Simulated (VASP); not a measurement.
# CsZn4P3 (P4/mmm) in VASP: single point with r2SCAN

Aim: the single point of CsZn4P3 with r2SCAN.

Everything below comes from runs of VASP 6.6.1. Logs are shortened: lines on timing, memory, paths and dates and some standing lists are left out, and cuts for length are marked.

### 1 The cell of the first run

It takes space group P4/mmm (No. 123, tetragonal). Conventional cell: a = 4.059 Å, b = 4.059 Å, c = 10.413 Å, α = 90.00°, β = 90.00°, γ = 90.00°. Within 4.9 Å of Cs (site symmetry 4/mmm) lie 8 P at 3.72 Å and 4 Cs at 4.06 Å and 8 Zn at 4.16 Å. Within 3.2 Å of Zn (site symmetry 2mm) lie 4 P at 2.39 to 2.57 Å and 5 Zn at 2.87 to 3.14 Å. P (site symmetry 4mm) has 4 Zn at 2.39 Å within 3.2 Å. P (site symmetry 4/mmm) has 8 Zn at 2.57 Å within 3.4 Å.

### 2 Single point, r2SCAN

The input, POSCAR:

```
CsZn4P3
1.0
    4.0588206874      0.0000000000      0.0000000000
    0.0000000000      4.0588206874      0.0000000000
    0.0000000000      0.0000000000     10.4130207315
Cs Zn P
1 4 3
Direct
    0.0000000000      0.0000000000      0.5000000000
    0.0000000000      0.5000000000      0.1509872609
    0.5000000000      0.0000000000      0.1509872609
    0.0000000000      0.5000000000      0.8490127391
    0.5000000000      0.0000000000      0.8490127391
    0.5000000000      0.5000000000      0.2728680966
    0.5000000000      0.5000000000      0.7271319034
    0.0000000000      0.0000000000      0.0000000000
```

The input, INCAR.step1:

```
SYSTEM = CsZn4P3
ALGO = Normal
EDIFF = 1E-4
ENCUT = 520
GGA = PE
ISMEAR = -1
LASPH = .TRUE.
LCHARG = .FALSE.
LREAL = .FALSE.
LWAVE = .TRUE.
NBANDS = 46
NELM = 100
PREC = Accurate
SIGMA = 0.02
```

The input, INCAR.step2:

```
SYSTEM = CsZn4P3
ALGO = Normal
EDIFF = 1E-6
ENCUT = 520
ISIF = 2
ISMEAR = -1
ISTART = 1
LASPH = .TRUE.
LCHARG = .FALSE.
LMIXTAU = .TRUE.
LREAL = .FALSE.
LWAVE = .FALSE.
METAGGA = R2SCAN
NBANDS = 46
NELM = 100
PREC = Accurate
SIGMA = 0.02
```

The input, KPOINTS:

```
k-points
0
G
  6 6 4
  0 0 0
```

Potentials or basis: VASP PAW PBE potentials, release 64 (Cs_sv, Zn, P).

Launch:

```sh
$ cat potpaw_PBE.64/Cs_sv/POTCAR potpaw_PBE.64/Zn/POTCAR potpaw_PBE.64/P/POTCAR > POTCAR
$ cp INCAR.step1 INCAR
$ mpirun -np 1 vasp_std > vasp.out
$ cp INCAR.step2 INCAR
$ mpirun -np 1 vasp_std > vasp.out
```

OUTCAR:

```text
SYSTEM = CsZn4P3
   EDIFF = 1E-6
   ENCUT = 520
   ISIF = 2
   ISMEAR = -1
   ISTART = 1
   LASPH = .TRUE.
   LREAL = .FALSE.
   METAGGA = R2SCAN
   NELM = 100
   PREC = Accurate

 ion  position               nearest neighbor table
   1  0.000  0.000  0.500-
   2  0.000  0.500  0.151-   6 2.39   6 2.39   8 2.57   8 2.57   3 2.87   3 2.87   3 2.87   3 2.87

   3  0.500  0.000  0.151-   6 2.39   6 2.39   8 2.57   8 2.57   2 2.87   2 2.87   2 2.87   2 2.87

   4  0.000  0.500  0.849-   7 2.39   7 2.39   8 2.57   8 2.57   5 2.87   5 2.87   5 2.87   5 2.87

   5  0.500  0.000  0.849-   7 2.39   7 2.39   8 2.57   8 2.57   4 2.87   4 2.87   4 2.87   4 2.87

   6  0.500  0.500  0.273-   2 2.39   3 2.39   3 2.39   2 2.39
   7  0.500  0.500  0.727-   4 2.39   5 2.39   5 2.39   4 2.39
   8  0.000  0.000  0.000-   2 2.57   3 2.57   4 2.57   5 2.57   2 2.57   4 2.57   3 2.57   5 2.57

  LATTYP: Found a simple tetragonal cell.
 ALAT       =     4.0588206874
 C/A-ratio  =     2.5655286433

  Lattice vectors:

 A1 = (   4.0588206874,   0.0000000000,   0.0000000000)
 A2 = (   0.0000000000,   4.0588206874,   0.0000000000)
 A3 = (   0.0000000000,   0.0000000000,  10.4130207315)

Analysis of symmetry for initial positions (statically):
=====================================================================
 Subroutine PRICEL returns:
 Original cell was already a primitive cell.

 Routine SETGRP: Setting up the symmetry group for a
 simple tetragonal supercell.

 Subroutine GETGRP returns: Found 16 space group operations
 (whereof 16 operations were pure point group operations)
 out of a pool of 16 trial point group operations.

The static configuration has the point symmetry D_4h.

Analysis of symmetry for dynamics (positions and initial velocities):
=====================================================================
 Subroutine PRICEL returns:
 Original cell was already a primitive cell.

 Routine SETGRP: Setting up the symmetry group for a
 simple tetragonal supercell.

 Subroutine GETGRP returns: Found 16 space group operations
 (whereof 16 operations were pure point group operations)
 out of a pool of 16 trial point group operations.

The dynamic configuration has the point symmetry D_4h.

 Subroutine INISYM returns: Found 16 space group operations
 (whereof 16 operations are pure point group operations),
 and found     1 'primitive' translations

----------------------------------------------------------------------------------------

                                     Primitive cell

  volume of cell :     171.5444

  direct lattice vectors                    reciprocal lattice vectors
     4.058820687  0.000000000  0.000000000     0.246376984  0.000000000  0.000000000
     0.000000000  4.058820687  0.000000000     0.000000000  0.246376984  0.000000000
     0.000000000  0.000000000 10.413020731     0.000000000  0.000000000  0.096033613

  length of vectors
     4.058820687  4.058820687 10.413020731     0.246376984  0.246376984  0.096033613

  position of ions in fractional coordinates (direct lattice)
     0.000000000  0.000000000  0.500000000
     0.000000000  0.500000000  0.150987261
     0.500000000  0.000000000  0.150987261
     0.000000000  0.500000000  0.849012739
     0.500000000  0.000000000  0.849012739
     0.500000000  0.500000000  0.272868097
     0.500000000  0.500000000  0.727131903
     0.000000000  0.000000000  0.000000000

  ion indices of the primitive-cell ions
   primitive index   ion index
                 1           1
                 2           2
                 3           3
                 4           4
                 5           5
                 6           6
                 7           7
                 8           8

----------------------------------------------------------------------------------------

 KPOINTS: k-points

Automatic generation of k-mesh.
 Grid dimensions read from file:
 generate k-points for:    6    6    4

 Generating k-lattice:

  Cartesian coordinates                     Fractional coordinates (reciprocal lattice)
     0.041062831  0.000000000  0.000000000     0.166666667  0.000000000  0.000000000
     0.000000000  0.041062831  0.000000000     0.000000000  0.166666667  0.000000000
     0.000000000  0.000000000  0.024008403     0.000000000  0.000000000  0.250000000

  Length of vectors
     0.041062831  0.041062831  0.024008403

  Shift w.r.t. Gamma in fractional coordinates (k-lattice)
     0.000000000  0.000000000  0.000000000

 Subroutine IBZKPT returns following result:
 ===========================================

 Found     30 irreducible k-points:

 Following reciprocal coordinates:
            Coordinates               Weight
  0.000000  0.000000  0.000000      1.000000
  0.166667  0.000000  0.000000      4.000000
  0.333333  0.000000  0.000000      4.000000
  0.500000  0.000000  0.000000      2.000000
  0.166667  0.166667  0.000000      4.000000
  0.333333  0.166667  0.000000      8.000000
[... 16 lines left out ...]
  0.333333  0.000000  0.500000      4.000000
  0.500000  0.000000  0.500000      2.000000
 [... further k-points ...]
   k-points           NKPTS =     30   k-points in BZ     NKDIM =     30   number of bands    NBANDS=     46
   number of dos      NEDOS =    301   number of ions     NIONS =      8
   total plane-waves  NPLWV =  72000
   dimension x,y,z NGX =    30 NGY =   30 NGZ =   80
   dimension x,y,z NGXF=    60 NGYF=   60 NGZF=  160
   ions per type =               1   4   3
   NGX,Y,Z   is equivalent  to a cutoff of  12.29, 12.29, 12.77 a.u.
   NGXF,Y,Z  is equivalent  to a cutoff of  24.58, 24.58, 25.54 a.u.
 SYSTEM =  CsZn4P3
   PREC   = accura    normal or accurate (medium, high low for compatibility)
   ISTART =      1    job   : 0-new  1-cont  2-samecut
   ICHARG =      0    charge: 1-file 2-atom 10-const
   ISPIN  =      1    spin polarized calculation?
   LNONCOLLINEAR =      F non collinear calculations
   LSORBIT =      F    spin-orbit coupling
   LASPH  =      T    aspherical Exc in radial PAW
   ENCUT  =  520.0 eV  38.22 Ry    6.18 a.u.   7.55  7.55 19.36*2*pi/ulx,y,z
   NELM   =    100;   NELMIN=  2; NELMDL=  0     # of ELM steps
   EDIFF  = 0.1E-05   stopping-criterion for ELM
   LREAL  =      F    real-space projection
   EDIFFG = 0.1E-04   stopping-criterion for IOM
   NSW    =      0    number of steps for IOM
   IBRION =     -1    ionic relax: 0-MD 1-quasi-New 2-CG
   NFREE  =      0    steps in history (QN), initial steepest desc. (CG)
   ISIF   =      2    stress and relaxation
   ISYM   =      2    0-nonsym 1-usesym 2-fastsym
   POTIM  = 0.5000    time-step for ionic-motion
   TEBEG  =    0.0;   TEEND  =   0.0 temperature during run
   PSTRESS=    0.0 pullay stress
   NELECT =      72.0000    total number of electrons
   NUPDOWN=      -1.0000    fix difference up-down
   EMIN   =  10.00;   EMAX   =-10.00  energy-range for DOS
   EFERMI =   0.00;   METHOD = LEGACY
   ISMEAR =    -1;   SIGMA  =   0.02  broadening in eV -4-tet -1-fermi 0-gaus
   EFERMI_NEDOS =   21; number of points for ismear=-14 and -15
   IALGO  =     38    algorithm
   IMIX   =      4    mixing-type and parameters
     AMIX     =   0.40;   BMIX     =  1.00
     AMIX_MAG =   1.60;   BMIX_MAG =  1.00
  volume/ion in A,a.u.               =      21.44       144.70
  Fermi-wavevector in a.u.,A,eV,Ry     =   1.225726  2.316287 20.441461  1.502405
  Thomas-Fermi vector in A             =   2.360754
   LORBIT       =      0    0 simple, 1 ext, 2 COOP (PROOUT), +10 PAW based schemes
   METAGGA = R2SCAN    functional components
   LHFCALC =     F    Hartree Fock is set to
   AEXX    =    0.0000 exact exchange contribution
   IVDW    =     0    specifies the selected vdW correction
   LEPSILON=     F    determine dielectric tensor
   LRPA    =     F    only Hartree local field effects (RPA)
 non-spin polarized calculation
  energy-cutoff  :      520.00
  volume of cell :      171.54
 maximum number of plane-waves:      4654
   NGX = 15   NGY = 15   NGZ = 39

 number of electron      72.0000021 magnetization

 Free energy of the ion-electron system (eV)
  ---------------------------------------------------
  ext. energy  EPLUGINS =         0.00000000
  ---------------------------------------------------
  free energy    TOTEN  =       -90.84064832 eV

  energy without entropy =      -90.84064720  energy(sigma->0) =      -90.84064776

 E-fermi :   3.3903     XC(G=0): -10.3148

 val. band max:        3.1982040145   @ k =   0.0000   0.0000   0.0000
 cond. band min:       3.5803035567   @ k =   0.0000   0.0000   0.0000
 fundamental gap:      0.3820995422
 Fermi energy:         3.3902991231

 k-point     1 :       0.0000    0.0000    0.0000
  band No.  band energies     occupation
      1     -19.5640      2.00000
      2      -9.4593      2.00000
      3      -8.5179      2.00000
      4      -7.6578      2.00000
      5      -5.9693      2.00000
      6      -5.6148      2.00000
[... 38 lines left out ...]
     45       7.6753      0.00000
     46       8.2407      0.00000

 k-point     2 :       0.1667    0.0000    0.0000
  band No.  band energies     occupation
      1     -19.5417      2.00000
      2      -9.2856      2.00000
      3      -8.3660      2.00000
      4      -7.6702      2.00000
      5      -5.9554      2.00000
      6      -5.8653      2.00000
[... 38 lines left out ...]
     45       8.0032      0.00000
     46       8.5174      0.00000

 k-point     3 :       0.3333    0.0000    0.0000
  band No.  band energies     occupation
      1     -19.4965      2.00000
      2      -8.8362      2.00000
      3      -8.0029      2.00000
      4      -7.7942      2.00000
      5      -6.2537      2.00000
      6      -5.9859      2.00000
[... 1018 lines left out ...]
     45       8.9378      0.00000
     46       8.9543      0.00000

 k-point    24 :       0.5000    0.0000    0.5000
  band No.  band energies     occupation
      1     -19.4735      2.00000
      2      -8.4599      2.00000
      3      -7.9518      2.00000
      4      -7.8392      2.00000
      5      -6.3896      2.00000
      6      -6.0406      2.00000
[... 38 lines left out ...]
     45       8.5870      0.00000
     46       8.6997      0.00000

 [... further k-points ...]
[... 5 lines left out ...]
  --------------------------------------------------------------------------------------
  -------------------------------------------------------------------------------------
  Total        0.1201141      0.1201141     -0.0055085      0.0000000      0.0000000      0.0000000
  in kB        1.1218327      1.1218327     -0.0514476      0.0000000      0.0000000      0.0000000
  external PRESSURE =       0.7307393 kB  Pullay stress =       0.0000000 kB

 VOLUME and BASIS-vectors are now :
 -----------------------------------------------------------------------------
  energy-cutoff  :      520.00
  volume of cell :      171.54
      direct lattice vectors                 reciprocal lattice vectors
     4.058820687  0.000000000  0.000000000     0.246376984  0.000000000  0.000000000
     0.000000000  4.058820687  0.000000000     0.000000000  0.246376984  0.000000000
     0.000000000  0.000000000 10.413020731     0.000000000  0.000000000  0.096033613

 POSITION                                       TOTAL-FORCE (eV/Angst)
 -----------------------------------------------------------------------------------
      0.00000      0.00000      5.20651        -0.000000     -0.000000      0.000000
      0.00000      2.02941      1.57223         0.000000      0.000000     -0.010134
      2.02941      0.00000      1.57223        -0.000000      0.000000     -0.010134
      0.00000      2.02941      8.84079        -0.000000     -0.000000      0.010134
      2.02941      0.00000      8.84079        -0.000000     -0.000000      0.010134
      2.02941      2.02941      2.84138        -0.000000     -0.000000     -0.016705
      2.02941      2.02941      7.57164        -0.000000      0.000000      0.016705
      0.00000      0.00000      0.00000        -0.000000     -0.000000      0.000000
 -----------------------------------------------------------------------------------
    total drift:                                0.000000      0.000000      0.000000

  FREE ENERGIE OF THE ION-ELECTRON SYSTEM (eV)
  ---------------------------------------------------
  free  energy   TOTEN  =       -90.8406483196 eV

  energy  without entropy=      -90.8406472039  energy(sigma->0) =      -90.84064776
```

Wall time 13 min (1 thread of Intel Xeon Platinum 8259CL at 2.50GHz (Skylake/Cascade Lake), shared host); peak memory 0.41 GiB.

Results:

- Free energy: -90.8406 eV
- Pressure: 0.1 GPa
- Largest force: 0.017 eV/Å
- Band gap on the k mesh: 0.38 eV

Forces on the atoms (eV/Å):
```
Cs   0.000  0.000  0.000
Zn   0.000  0.000 -0.010
Zn   0.000  0.000 -0.010
Zn   0.000  0.000  0.010
Zn   0.000  0.000  0.010
P    0.000  0.000 -0.017
P    0.000  0.000  0.017
P    0.000  0.000  0.000
```

Levels at points of the mesh, in eV from the valence-band top:
```csv
k point,band 32,band 33,band 34,band 35,band 36,band 37,band 38,band 39,band 40,band 41
"(0.00, 0.00, 0.00)",-1.70,-1.70,-0.07,0.00,0.00,0.38,1.55,2.08,2.26,2.79
"(0.50, 0.00, 0.00)",-1.44,-1.41,-0.96,-0.88,-0.77,1.54,1.99,3.19,3.19,3.86
"(0.50, 0.50, 0.00)",-4.02,-2.83,-2.75,-2.75,-1.91,1.21,1.70,1.70,2.50,4.51
"(0.00, 0.00, 0.50)",-1.62,-1.62,-0.79,-0.08,-0.08,0.41,1.78,2.00,2.66,3.11
"(0.50, 0.00, 0.50)",-1.68,-1.41,-0.94,-0.91,-0.83,1.81,2.29,2.99,3.43,4.01
"(0.50, 0.50, 0.50)",-4.07,-2.97,-2.97,-2.46,-2.37,1.62,2.21,2.21,3.44,3.52
```

Caveat: semilocal functionals underestimate gaps; the PAW data sets were made with another functional, which shifts forces and pressure a little; spin-orbit coupling is left out, which moves the levels of the heavy elements. A k mesh can miss the band edges.
